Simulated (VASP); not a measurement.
# YS (Fm-3m) in VASP: a series of runs, part 3 of 3

VASP 6.6.1.

### 5 Relaxation of the atoms, r2SCAN

This run uses another cell than the first one, of 16.52 Å³/atom, 1.231 times its volume.

POSCAR reads:

```
YS
1.0
    0.0000000000      2.5469790407      2.5469790407
    2.5469790407      0.0000000000      2.5469790407
    2.5469790407      2.5469790407      0.0000000000
Y S
1 1
Direct
    0.5000000000      0.5000000000      0.5000000000
    0.0000000000      0.0000000000      0.0000000000
```

INCAR.step1 reads:

```
SYSTEM = YS
PREC = Accurate
ENCUT = 520
ISMEAR = -1
SIGMA = 0.03
LREAL = .FALSE.
LASPH = .TRUE.
NELM = 100
GGA = PE
ALGO = Normal
EDIFF = 1E-4
LWAVE = .TRUE.
LCHARG = .FALSE.
```

INCAR.step2 reads:

```
SYSTEM = YS
PREC = Accurate
ENCUT = 520
EDIFF = 1E-6
ISMEAR = -1
SIGMA = 0.03
LREAL = .FALSE.
LASPH = .TRUE.
NELM = 100
ALGO = Normal
ISIF = 2
LWAVE = .FALSE.
LCHARG = .FALSE.
METAGGA = R2SCAN
LMIXTAU = .TRUE.
IBRION = 2
NSW = 50
EDIFFG = -0.01
ISTART = 1
```

KPOINTS reads:

```
regular mesh
0
G
  9 9 9
  0 0 0
```

Potentials or basis: VASP PAW PBE potentials, release 64 (Y_sv, S).

Launch:

```console
$ cat potpaw_PBE.64/Y_sv/POTCAR potpaw_PBE.64/S/POTCAR > POTCAR
$ cp INCAR.step1 INCAR
$ mpirun -np 1 vasp_std > vasp.out
$ cp INCAR.step2 INCAR
$ mpirun -np 1 vasp_std > vasp.out
```

OUTCAR:

```text
SYSTEM = YS
   PREC = Accurate
   ENCUT = 520
   EDIFF = 1E-6
   ISMEAR = -1
   LREAL = .FALSE.
   LASPH = .TRUE.
   NELM = 100
   ISIF = 2
   METAGGA = R2SCAN
   IBRION = 2
   NSW = 50
   EDIFFG = -0.01
   ISTART = 1

 ion  position               nearest neighbor table
   1  0.500  0.500  0.500-   2 2.55   2 2.55   2 2.55   2 2.55   2 2.55   2 2.55
   2  0.000  0.000  0.000-   1 2.55   1 2.55   1 2.55   1 2.55   1 2.55   1 2.55

  LATTYP: Found a face centered cubic cell.
 ALAT       =     5.0939580814

  Lattice vectors:

 A1 = (   0.0000000000,   2.5469790407,   2.5469790407)
 A2 = (   2.5469790407,   0.0000000000,   2.5469790407)
 A3 = (   2.5469790407,   2.5469790407,   0.0000000000)

Analysis of symmetry for initial positions (statically):
=====================================================================
 Subroutine PRICEL returns:
 Original cell was already a primitive cell.

 Routine SETGRP: Setting up the symmetry group for a
 face centered cubic supercell.

 Subroutine GETGRP returns: Found 48 space group operations
 (whereof 48 operations were pure point group operations)
 out of a pool of 48 trial point group operations.

The static configuration has the point symmetry O_h .

Analysis of symmetry for dynamics (positions and initial velocities):
=====================================================================
 Subroutine PRICEL returns:
 Original cell was already a primitive cell.

 Routine SETGRP: Setting up the symmetry group for a
 face centered cubic supercell.

 Subroutine GETGRP returns: Found 48 space group operations
 (whereof 48 operations were pure point group operations)
 out of a pool of 48 trial point group operations.

The dynamic configuration has the point symmetry O_h .

 Subroutine INISYM returns: Found 48 space group operations
 (whereof 48 operations are pure point group operations),
 and found     1 'primitive' translations

----------------------------------------------------------------------------------------

                                     Primitive cell

  volume of cell :      33.0450

  direct lattice vectors                    reciprocal lattice vectors
     0.000000000  2.546979041  2.546979041    -0.196310999  0.196310999  0.196310999
     2.546979041  0.000000000  2.546979041     0.196310999 -0.196310999  0.196310999
     2.546979041  2.546979041  0.000000000     0.196310999  0.196310999 -0.196310999

  length of vectors
     3.601972302  3.601972302  3.601972302     0.340020624  0.340020624  0.340020624

  position of ions in fractional coordinates (direct lattice)
     0.500000000  0.500000000  0.500000000
     0.000000000  0.000000000  0.000000000

  ion indices of the primitive-cell ions
   primitive index   ion index
                 1           1
                 2           2

----------------------------------------------------------------------------------------

 KPOINTS: regular mesh

Automatic generation of k-mesh.
 Grid dimensions read from file:
 generate k-points for:    9    9    9

 Generating k-lattice:

  Cartesian coordinates                     Fractional coordinates (reciprocal lattice)
    -0.021812333  0.021812333  0.021812333     0.111111111  0.000000000  0.000000000
     0.021812333 -0.021812333  0.021812333     0.000000000  0.111111111  0.000000000
     0.021812333  0.021812333 -0.021812333     0.000000000  0.000000000  0.111111111

  Length of vectors
     0.037780069  0.037780069  0.037780069

  Shift w.r.t. Gamma in fractional coordinates (k-lattice)
     0.000000000  0.000000000  0.000000000

 Subroutine IBZKPT returns following result:
 ===========================================

 Found     35 irreducible k-points:

 Following reciprocal coordinates:
            Coordinates               Weight
  0.000000  0.000000  0.000000      1.000000
  0.111111  0.000000  0.000000      8.000000
  0.222222  0.000000  0.000000      8.000000
  0.333333  0.000000  0.000000      8.000000
  0.444444  0.000000  0.000000      8.000000
  0.111111  0.111111  0.000000      6.000000
[... 16 lines left out ...]
 -0.333333  0.333333  0.000000     12.000000
  0.444444  0.444444  0.000000      6.000000
 [... further k-points ...]
   k-points           NKPTS =     35   k-points in BZ     NKDIM =     35   number of bands    NBANDS=     12
   number of dos      NEDOS =    301   number of ions     NIONS =      2
   total plane-waves  NPLWV =  21952
   dimension x,y,z NGX =    28 NGY =   28 NGZ =   28
   dimension x,y,z NGXF=    56 NGYF=   56 NGZF=   56
   ions per type =               1   1
   NGX,Y,Z   is equivalent  to a cutoff of  12.92, 12.92, 12.92 a.u.
   NGXF,Y,Z  is equivalent  to a cutoff of  25.85, 25.85, 25.85 a.u.
 SYSTEM =  YS
   PREC   = accura    normal or accurate (medium, high low for compatibility)
   ISTART =      1    job   : 0-new  1-cont  2-samecut
   ICHARG =      0    charge: 1-file 2-atom 10-const
   ISPIN  =      1    spin polarized calculation?
   LNONCOLLINEAR =      F non collinear calculations
   LSORBIT =      F    spin-orbit coupling
   LASPH  =      T    aspherical Exc in radial PAW
   ENCUT  =  520.0 eV  38.22 Ry    6.18 a.u.   6.70  6.70  6.70*2*pi/ulx,y,z
   NELM   =    100;   NELMIN=  2; NELMDL=  0     # of ELM steps
   EDIFF  = 0.1E-05   stopping-criterion for ELM
   LREAL  =      F    real-space projection
   EDIFFG = -.1E-01   stopping-criterion for IOM
   NSW    =     50    number of steps for IOM
   IBRION =      2    ionic relax: 0-MD 1-quasi-New 2-CG
   NFREE  =      1    steps in history (QN), initial steepest desc. (CG)
   ISIF   =      2    stress and relaxation
   ISYM   =      2    0-nonsym 1-usesym 2-fastsym
   POTIM  = 0.5000    time-step for ionic-motion
   TEBEG  =    0.0;   TEEND  =   0.0 temperature during run
   PSTRESS=    0.0 pullay stress
   NELECT =      17.0000    total number of electrons
   NUPDOWN=      -1.0000    fix difference up-down
   EMIN   =  10.00;   EMAX   =-10.00  energy-range for DOS
   EFERMI =   0.00;   METHOD = LEGACY
   ISMEAR =    -1;   SIGMA  =   0.03  broadening in eV -4-tet -1-fermi 0-gaus
   EFERMI_NEDOS =   21; number of points for ismear=-14 and -15
   IALGO  =     38    algorithm
   IMIX   =      4    mixing-type and parameters
     AMIX     =   0.40;   BMIX     =  1.00
     AMIX_MAG =   1.60;   BMIX_MAG =  1.00
  volume/ion in A,a.u.               =      16.52       111.50
  Fermi-wavevector in a.u.,A,eV,Ry     =   1.311764  2.478875 23.411889  1.720725
  Thomas-Fermi vector in A             =   2.442203
   LORBIT       =      0    0 simple, 1 ext, 2 COOP (PROOUT), +10 PAW based schemes
   METAGGA = R2SCAN    functional components
   LHFCALC =     F    Hartree Fock is set to
   AEXX    =    0.0000 exact exchange contribution
   IVDW    =     0    specifies the selected vdW correction
   LEPSILON=     F    determine dielectric tensor
   LRPA    =     F    only Hartree local field effects (RPA)
 conjugate gradient relaxation of ions
 non-spin polarized calculation
  energy-cutoff  :      520.00
  volume of cell :       33.05
 maximum number of plane-waves:       907
   NGX = 13   NGY = 13   NGZ = 13

 number of electron      17.0000000 magnetization

 Free energy of the ion-electron system (eV)
  ---------------------------------------------------
  ext. energy  EPLUGINS =         0.00000000
  ---------------------------------------------------
  free energy    TOTEN  =       -31.90417807 eV

  energy without entropy =      -31.90007207  energy(sigma->0) =      -31.90212507

 E-fermi :   8.8314     XC(G=0): -12.2429

 val. band max:        8.8250741985   @ k =   0.1111   0.0000   0.0000
 cond. band min:       8.8393867680   @ k =   0.4444   0.2222   0.1111
 fundamental gap:      0.0143125695
 Fermi energy:         8.8314244388

 k-point     1 :       0.0000    0.0000    0.0000
  band No.  band energies     occupation
      1     -35.3751      2.00000
      2     -14.6447      2.00000
      3     -14.6447      2.00000
      4     -14.6447      2.00000
      5      -7.8478      2.00000
      6       5.1961      2.00000
      7       5.1961      2.00000
      8       5.1961      2.00000
      9       8.4933      1.99997
     10       8.4934      1.99997
     11       8.4934      1.99997
     12       9.6127      0.00000
[... 331 lines left out ...]
 k-point    24 :       0.4444    0.4444    0.0000
  band No.  band energies     occupation
      1     -35.2555      2.00000
      2     -15.3914      2.00000
      3     -14.9308      2.00000
      4     -14.9308      2.00000
      5      -7.1021      2.00000
      6       2.8648      2.00000
      7       4.5053      2.00000
      8       4.5053      2.00000
      9       5.7677      2.00000
     10      11.2203      0.00000
     11      14.1408      0.00000
     12      14.2315      0.00000

 [... further k-points ...]
[... 5 lines left out ...]
  --------------------------------------------------------------------------------------
  -------------------------------------------------------------------------------------
  Total        8.3904568      8.3904568      8.3904568      0.0000000      0.0000000      0.0000000
  in kB      406.8085564    406.8085564    406.8085564      0.0000000      0.0000000      0.0000000
  external PRESSURE =     406.8085564 kB  Pullay stress =       0.0000000 kB

 VOLUME and BASIS-vectors are now :
 -----------------------------------------------------------------------------
  energy-cutoff  :      520.00
  volume of cell :       33.05
      direct lattice vectors                 reciprocal lattice vectors
     0.000000000  2.546979041  2.546979041    -0.196310999  0.196310999  0.196310999
     2.546979041  0.000000000  2.546979041     0.196310999 -0.196310999  0.196310999
     2.546979041  2.546979041  0.000000000     0.196310999  0.196310999 -0.196310999

 POSITION                                       TOTAL-FORCE (eV/Angst)
 -----------------------------------------------------------------------------------
      2.54698      2.54698      2.54698         0.000000      0.000000     -0.000000
      0.00000      0.00000      0.00000        -0.000000     -0.000000      0.000000
 -----------------------------------------------------------------------------------
    total drift:                                0.000000      0.000000      0.000000

  FREE ENERGIE OF THE ION-ELECTRON SYSTEM (eV)
  ---------------------------------------------------
  free  energy   TOTEN  =       -31.9041780660 eV

  energy  without entropy=      -31.9000720689  energy(sigma->0) =      -31.90212507

 reached required accuracy - stopping structural energy minimisation
```

OUTCAR.step1:

```text
SYSTEM = YS
   PREC = Accurate
   ENCUT = 520
   ISMEAR = -1
   LREAL = .FALSE.
   LASPH = .TRUE.
[... 580 lines left out ...]
      2.54698      2.54698      2.54698        -0.000000      0.000000      0.000000
      0.00000      0.00000      0.00000         0.000000     -0.000000     -0.000000
 -----------------------------------------------------------------------------------
    total drift:                                0.000000      0.000000      0.000000

  FREE ENERGIE OF THE ION-ELECTRON SYSTEM (eV)
  ---------------------------------------------------
  free  energy   TOTEN  =       -13.7036427832 eV

  energy  without entropy=      -13.6996591102  energy(sigma->0) =      -13.70165095
```

It took 74 s on 1 thread of Intel Xeon Platinum 8488C (Sapphire Rapids), shared host; peak memory 0.18 GiB.

What came out:

```
Free energy             : -31.9042 eV
Pressure after relaxing : 40.7 GPa
```

Final structure:
```yaml
crystal:
  lattice:
    - [0.00000, 2.54698, 2.54698]
    - [2.54698, 0.00000, 2.54698]
    - [2.54698, 2.54698, 0.00000]
  atoms:
    - { symbol: Y, position: [0.50000, 0.50000, 0.50000] }
    - { symbol: S, position: [0.00000, 0.00000, 0.00000] }
```

Caveat: the relaxation stopped at its first step, so nothing moved; the PAW data sets were made with another functional, which shifts forces and pressure a little.

### 6 Summary

```csv
task,cell,gap on the mesh (eV),pressure (GPa)
single point,"a = 3.361 Å, angles 60.0°, 2 atoms",none,115.3
single point,"a = 3.602 Å, angles 60.0°, 2 atoms",none,40.7
relaxation of the atoms,"atoms relaxed from a = 3.361 Å, angles 60.0°, 2 atoms",none,115.3
relaxation of the atoms,"atoms relaxed from a = 3.602 Å, angles 60.0°, 2 atoms",none,40.7
```

Alike in all rows: level r2SCAN; potentials or basis VASP PAW PBE potentials, release 64 (Y_sv, S); no spin polarisation; k mesh 9 × 9 × 9; cutoff (eV) 520; smearing fermi-dirac 0.03 eV.

Caveats: the PAW data sets were made with another functional, which shifts forces and pressure a little; the relaxation stopped at its first step, so nothing moved (some runs).

Absolute energies hang on the potentials; compare differences alone.
